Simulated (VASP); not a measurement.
# TiAs (P6_3/mmc) in VASP: notebook

Runs on TiAs. Level: r2SCAN. Tasks: relaxation of shape and atoms at fixed volume.

Everything below comes from runs of VASP 6.6.1. Logs are shortened: lines on timing, memory, paths and dates and some standing lists are left out, and cuts for length are marked.

## 1. The cell of the first run

Symmetry: P6_3/mmc, No. 194, hexagonal system. The conventional cell has a = 3.755 Å, b = 3.755 Å, c = 6.117 Å, α = 90.00°, β = 90.00°, γ = 120.00°. Ti (site symmetry -3m) has 6 As at 2.65 Å and 2 Ti at 3.06 Å within 3.5 Å. Within 3.5 Å of As (site symmetry -6m2) lie 6 Ti at 2.65 Å.

## 2. Relaxation of shape and atoms at fixed volume, r2SCAN (18.68 Å³/atom)

Contents of POSCAR:

```
TiAs
1.0
    3.7552985688      0.0000000000      0.0000000000
   -1.8776492844      3.2521839594      0.0000000000
    0.0000000000      0.0000000000      6.1170558754
Ti As
2 2
Direct
    0.0000000000      0.0000000000      0.5000000000
    0.0000000000      0.0000000000      0.0000000000
    0.6666666667      0.3333333333      0.7500000000
    0.3333333333      0.6666666667      0.2500000000
```

Contents of INCAR.step1:

```
SYSTEM = TiAs
ALGO = Normal
EDIFF = 1E-4
ENCUT = 600
GGA = PE
ISMEAR = 0
LASPH = .TRUE.
LCHARG = .FALSE.
LREAL = .FALSE.
LWAVE = .TRUE.
NELM = 60
PREC = Accurate
SIGMA = 0.1
```

Contents of INCAR.step2:

```
SYSTEM = TiAs
ALGO = Normal
EDIFF = 1E-7
EDIFFG = -0.01
ENCUT = 600
IBRION = 2
ISIF = 4
ISMEAR = 0
ISTART = 1
LASPH = .TRUE.
LCHARG = .FALSE.
LMIXTAU = .TRUE.
LREAL = .FALSE.
LWAVE = .FALSE.
METAGGA = R2SCAN
NELM = 60
NSW = 50
PREC = Accurate
SIGMA = 0.1
```

Contents of KPOINTS:

```
k-points
0
G
  12 12 8
  0 0 0
```

Potentials or basis: VASP PAW PBE potentials, release 64 (Ti_sv, As).

Run with:

```
cat potpaw_PBE.64/Ti_sv/POTCAR potpaw_PBE.64/As/POTCAR > POTCAR
cp INCAR.step1 INCAR
mpirun -np 1 vasp_std > vasp.out
cp INCAR.step2 INCAR
mpirun -np 1 vasp_std > vasp.out
```

OUTCAR:

```text
SYSTEM = TiAs
   EDIFF = 1E-7
   EDIFFG = -0.01
   ENCUT = 600
   IBRION = 2
   ISIF = 4
   ISMEAR = 0
   ISTART = 1
   LASPH = .TRUE.
   LREAL = .FALSE.
   METAGGA = R2SCAN
   NELM = 60
   NSW = 50
   PREC = Accurate

 ion  position               nearest neighbor table
   1  0.000  0.000  0.500-   3 2.65   4 2.65   3 2.65   4 2.65   3 2.65   4 2.65
   2  0.000  0.000  0.000-   3 2.65   4 2.65   3 2.65   4 2.65   3 2.65   4 2.65
   3  0.667  0.333  0.750-   1 2.65   2 2.65   1 2.65   2 2.65   1 2.65   2 2.65
   4  0.333  0.667  0.250-   1 2.65   2 2.65   1 2.65   2 2.65   1 2.65   2 2.65

  LATTYP: Found a hexagonal cell.
 ALAT       =     3.7552985688
 C/A-ratio  =     1.6289133243

  Lattice vectors:

 A1 = (   3.7552985688,   0.0000000000,   0.0000000000)
 A2 = (  -1.8776492844,   3.2521839594,   0.0000000000)
 A3 = (   0.0000000000,   0.0000000000,   6.1170558754)

Analysis of symmetry for initial positions (statically):
=====================================================================
 Subroutine PRICEL returns:
 Original cell was already a primitive cell.

 Routine SETGRP: Setting up the symmetry group for a
 hexagonal supercell.

 Subroutine GETGRP returns: Found 24 space group operations
 (whereof 12 operations were pure point group operations)
 out of a pool of 24 trial point group operations.

The static configuration has the point symmetry D_3d.
 The point group associated with its full space group is D_6h.

Analysis of symmetry for dynamics (positions and initial velocities):
=====================================================================
 Subroutine PRICEL returns:
 Original cell was already a primitive cell.

 Routine SETGRP: Setting up the symmetry group for a
 hexagonal supercell.

 Subroutine GETGRP returns: Found 24 space group operations
 (whereof 12 operations were pure point group operations)
 out of a pool of 24 trial point group operations.

The dynamic configuration has the point symmetry D_3d.
 The point group associated with its full space group is D_6h.

 Subroutine INISYM returns: Found 24 space group operations
 (whereof 12 operations are pure point group operations),
 and found     1 'primitive' translations

----------------------------------------------------------------------------------------

                                     Primitive cell

  volume of cell :      74.7071

[... 101 lines left out ...]
   TEBEG  =    0.0;   TEEND  =   0.0 temperature during run
   PSTRESS=    0.0 pullay stress
   NELECT =      34.0000    total number of electrons
   NUPDOWN=      -1.0000    fix difference up-down
   EMIN   =  10.00;   EMAX   =-10.00  energy-range for DOS
   EFERMI =   0.00;   METHOD = LEGACY
   ISMEAR =     0;   SIGMA  =   0.10  broadening in eV -4-tet -1-fermi 0-gaus
   EFERMI_NEDOS =   21; number of points for ismear=-14 and -15
   IALGO  =     38    algorithm
   IMIX   =      4    mixing-type and parameters
     AMIX     =   0.40;   BMIX     =  1.00
     AMIX_MAG =   1.60;   BMIX_MAG =  1.00
  volume/ion in A,a.u.               =      18.68       126.04
  Fermi-wavevector in a.u.,A,eV,Ry     =   1.259255  2.379648 21.575084  1.585724
  Thomas-Fermi vector in A             =   2.392824
   LORBIT       =      0    0 simple, 1 ext, 2 COOP (PROOUT), +10 PAW based schemes
   METAGGA = R2SCAN    functional components
   LHFCALC =     F    Hartree Fock is set to
   AEXX    =    0.0000 exact exchange contribution
   IVDW    =     0    specifies the selected vdW correction
   LEPSILON=     F    determine dielectric tensor
   LRPA    =     F    only Hartree local field effects (RPA)
 conjugate gradient relaxation of ions
 non-spin polarized calculation
 Gauss-broadening in eV      SIGMA  =   0.10
  energy-cutoff  :      600.00
  volume of cell :       74.71
 maximum number of plane-waves:      2539
 NGX is ok and might be reduce to    30
   NGX = 15   NGY = 15   NGZ = 25

--------------------------------------- Ionic step        1  -------------------------------------------

 number of electron      34.0000005 magnetization

 Free energy of the ion-electron system (eV)
  ---------------------------------------------------
  ext. energy  EPLUGINS =         0.00000000
  ---------------------------------------------------
  free energy    TOTEN  =       -59.48698798 eV

  energy without entropy =      -59.47030920  energy(sigma->0) =      -59.47864859

------------------------ aborting loop because EDIFF is reached ----------------------------------------

  FORCE on cell =-STRESS in cart. coord.  units (eV):
  Direction    XX          YY          ZZ          XY          YZ          ZX
  --------------------------------------------------------------------------------------
  -------------------------------------------------------------------------------------
  Total       -2.7847613     -2.7847613     -2.9745801      0.0000000      0.0000000      0.0000000
  in kB      -59.7223015    -59.7223015    -63.7931758      0.0000000      0.0000000      0.0000000
  external PRESSURE =     -61.0792596 kB  Pullay stress =       0.0000000 kB
[... 63 lines left out ...]
--------------------------------------- Ionic step        3  -------------------------------------------

 number of electron      34.0000006 magnetization

 Free energy of the ion-electron system (eV)
  ---------------------------------------------------
  ext. energy  EPLUGINS =         0.00000000
  ---------------------------------------------------
  free energy    TOTEN  =       -59.48732009 eV

  energy without entropy =      -59.47122885  energy(sigma->0) =      -59.47927447

 E-fermi :   7.1869     XC(G=0): -11.4389

 val. band max:        7.1770045692   @ k =   0.0833   0.0000   0.2500
 cond. band min:       7.1959643547   @ k =   0.2500   0.2500   0.3750
 fundamental gap:      0.0189597855
 Fermi energy:         7.1869181534

 k-point     1 :       0.0000    0.0000    0.0000
  band No.  band energies     occupation
      1     -52.8432      2.00000
      2     -52.8182      2.00000
      3     -28.1098      2.00000
      4     -28.1098      2.00000
      5     -28.0826      2.00000
      6     -28.0826      2.00000
[... 565 lines left out ...]
     20       8.3274      0.00000
     21       8.3972      0.00000

 [... further k-points ...]

------------------------ aborting loop because EDIFF is reached ----------------------------------------

  FORCE on cell =-STRESS in cart. coord.  units (eV):
  Direction    XX          YY          ZZ          XY          YZ          ZX
  --------------------------------------------------------------------------------------
  -------------------------------------------------------------------------------------
  Total       -2.8165011     -2.8165011     -2.8133355      0.0000000      0.0000000      0.0000000
  in kB      -60.4029974    -60.4029974    -60.3351060      0.0000000      0.0000000      0.0000000
  external PRESSURE =     -60.3803669 kB  Pullay stress =       0.0000000 kB
[... 19 lines left out ...]
  FREE ENERGIE OF THE ION-ELECTRON SYSTEM (eV)
  ---------------------------------------------------
  free  energy   TOTEN  =       -59.4873200941 eV

  energy  without entropy=      -59.4712288451  energy(sigma->0) =      -59.47927447

 reached required accuracy - stopping structural energy minimisation
```

Wall time 16 min (1 thread of AMD EPYC 9R45 (Zen 5), shared host); peak memory 0.32 GiB.

Results:

```yaml
Free_energy: -59.4873 eV
Energy_gained_by_relaxing: 0.1 meV/atom
Ionic_steps: 3
Pressure_after_relaxing: -6.0 GPa
Band_gap_on_the_k_mesh: zero (bands 17 and 18 overlap by 0.71 eV)
```

Step by step:
| step | energy change (eV) | largest force (eV/Å) | pressure (GPa) | volume (Å³) |
| --- | --- | --- | --- | --- |
| 1 | 0.0000 | 0.0000 | -6.11 | 74.71 |
| 2 | -0.0002 | 0.0000 | -6.08 | 74.71 |
| 3 | -0.0003 | 0.0000 | -6.04 | 74.71 |

Final structure:
```cif
data_structure
_symmetry_space_group_name_H-M 'P 1'
_symmetry_Int_Tables_number 1
_cell_length_a 3.7619
_cell_length_b 3.7619
_cell_length_c 6.0955
_cell_angle_alpha 90.000
_cell_angle_beta 90.000
_cell_angle_gamma 120.000
_cell_volume 74.71
loop_
_atom_site_label
_atom_site_type_symbol
_atom_site_fract_x
_atom_site_fract_y
_atom_site_fract_z
_atom_site_occupancy
Ti1 Ti 0.00000 0.00000 0.50000 1
Ti2 Ti 0.00000 0.00000 0.00000 1
As1 As 0.66667 0.33333 0.75000 1
As2 As 0.33333 0.66667 0.25000 1
```

Caveat: the PAW data sets were made with another functional, which shifts forces and pressure a little.

(Continued in part 2 of 2.)
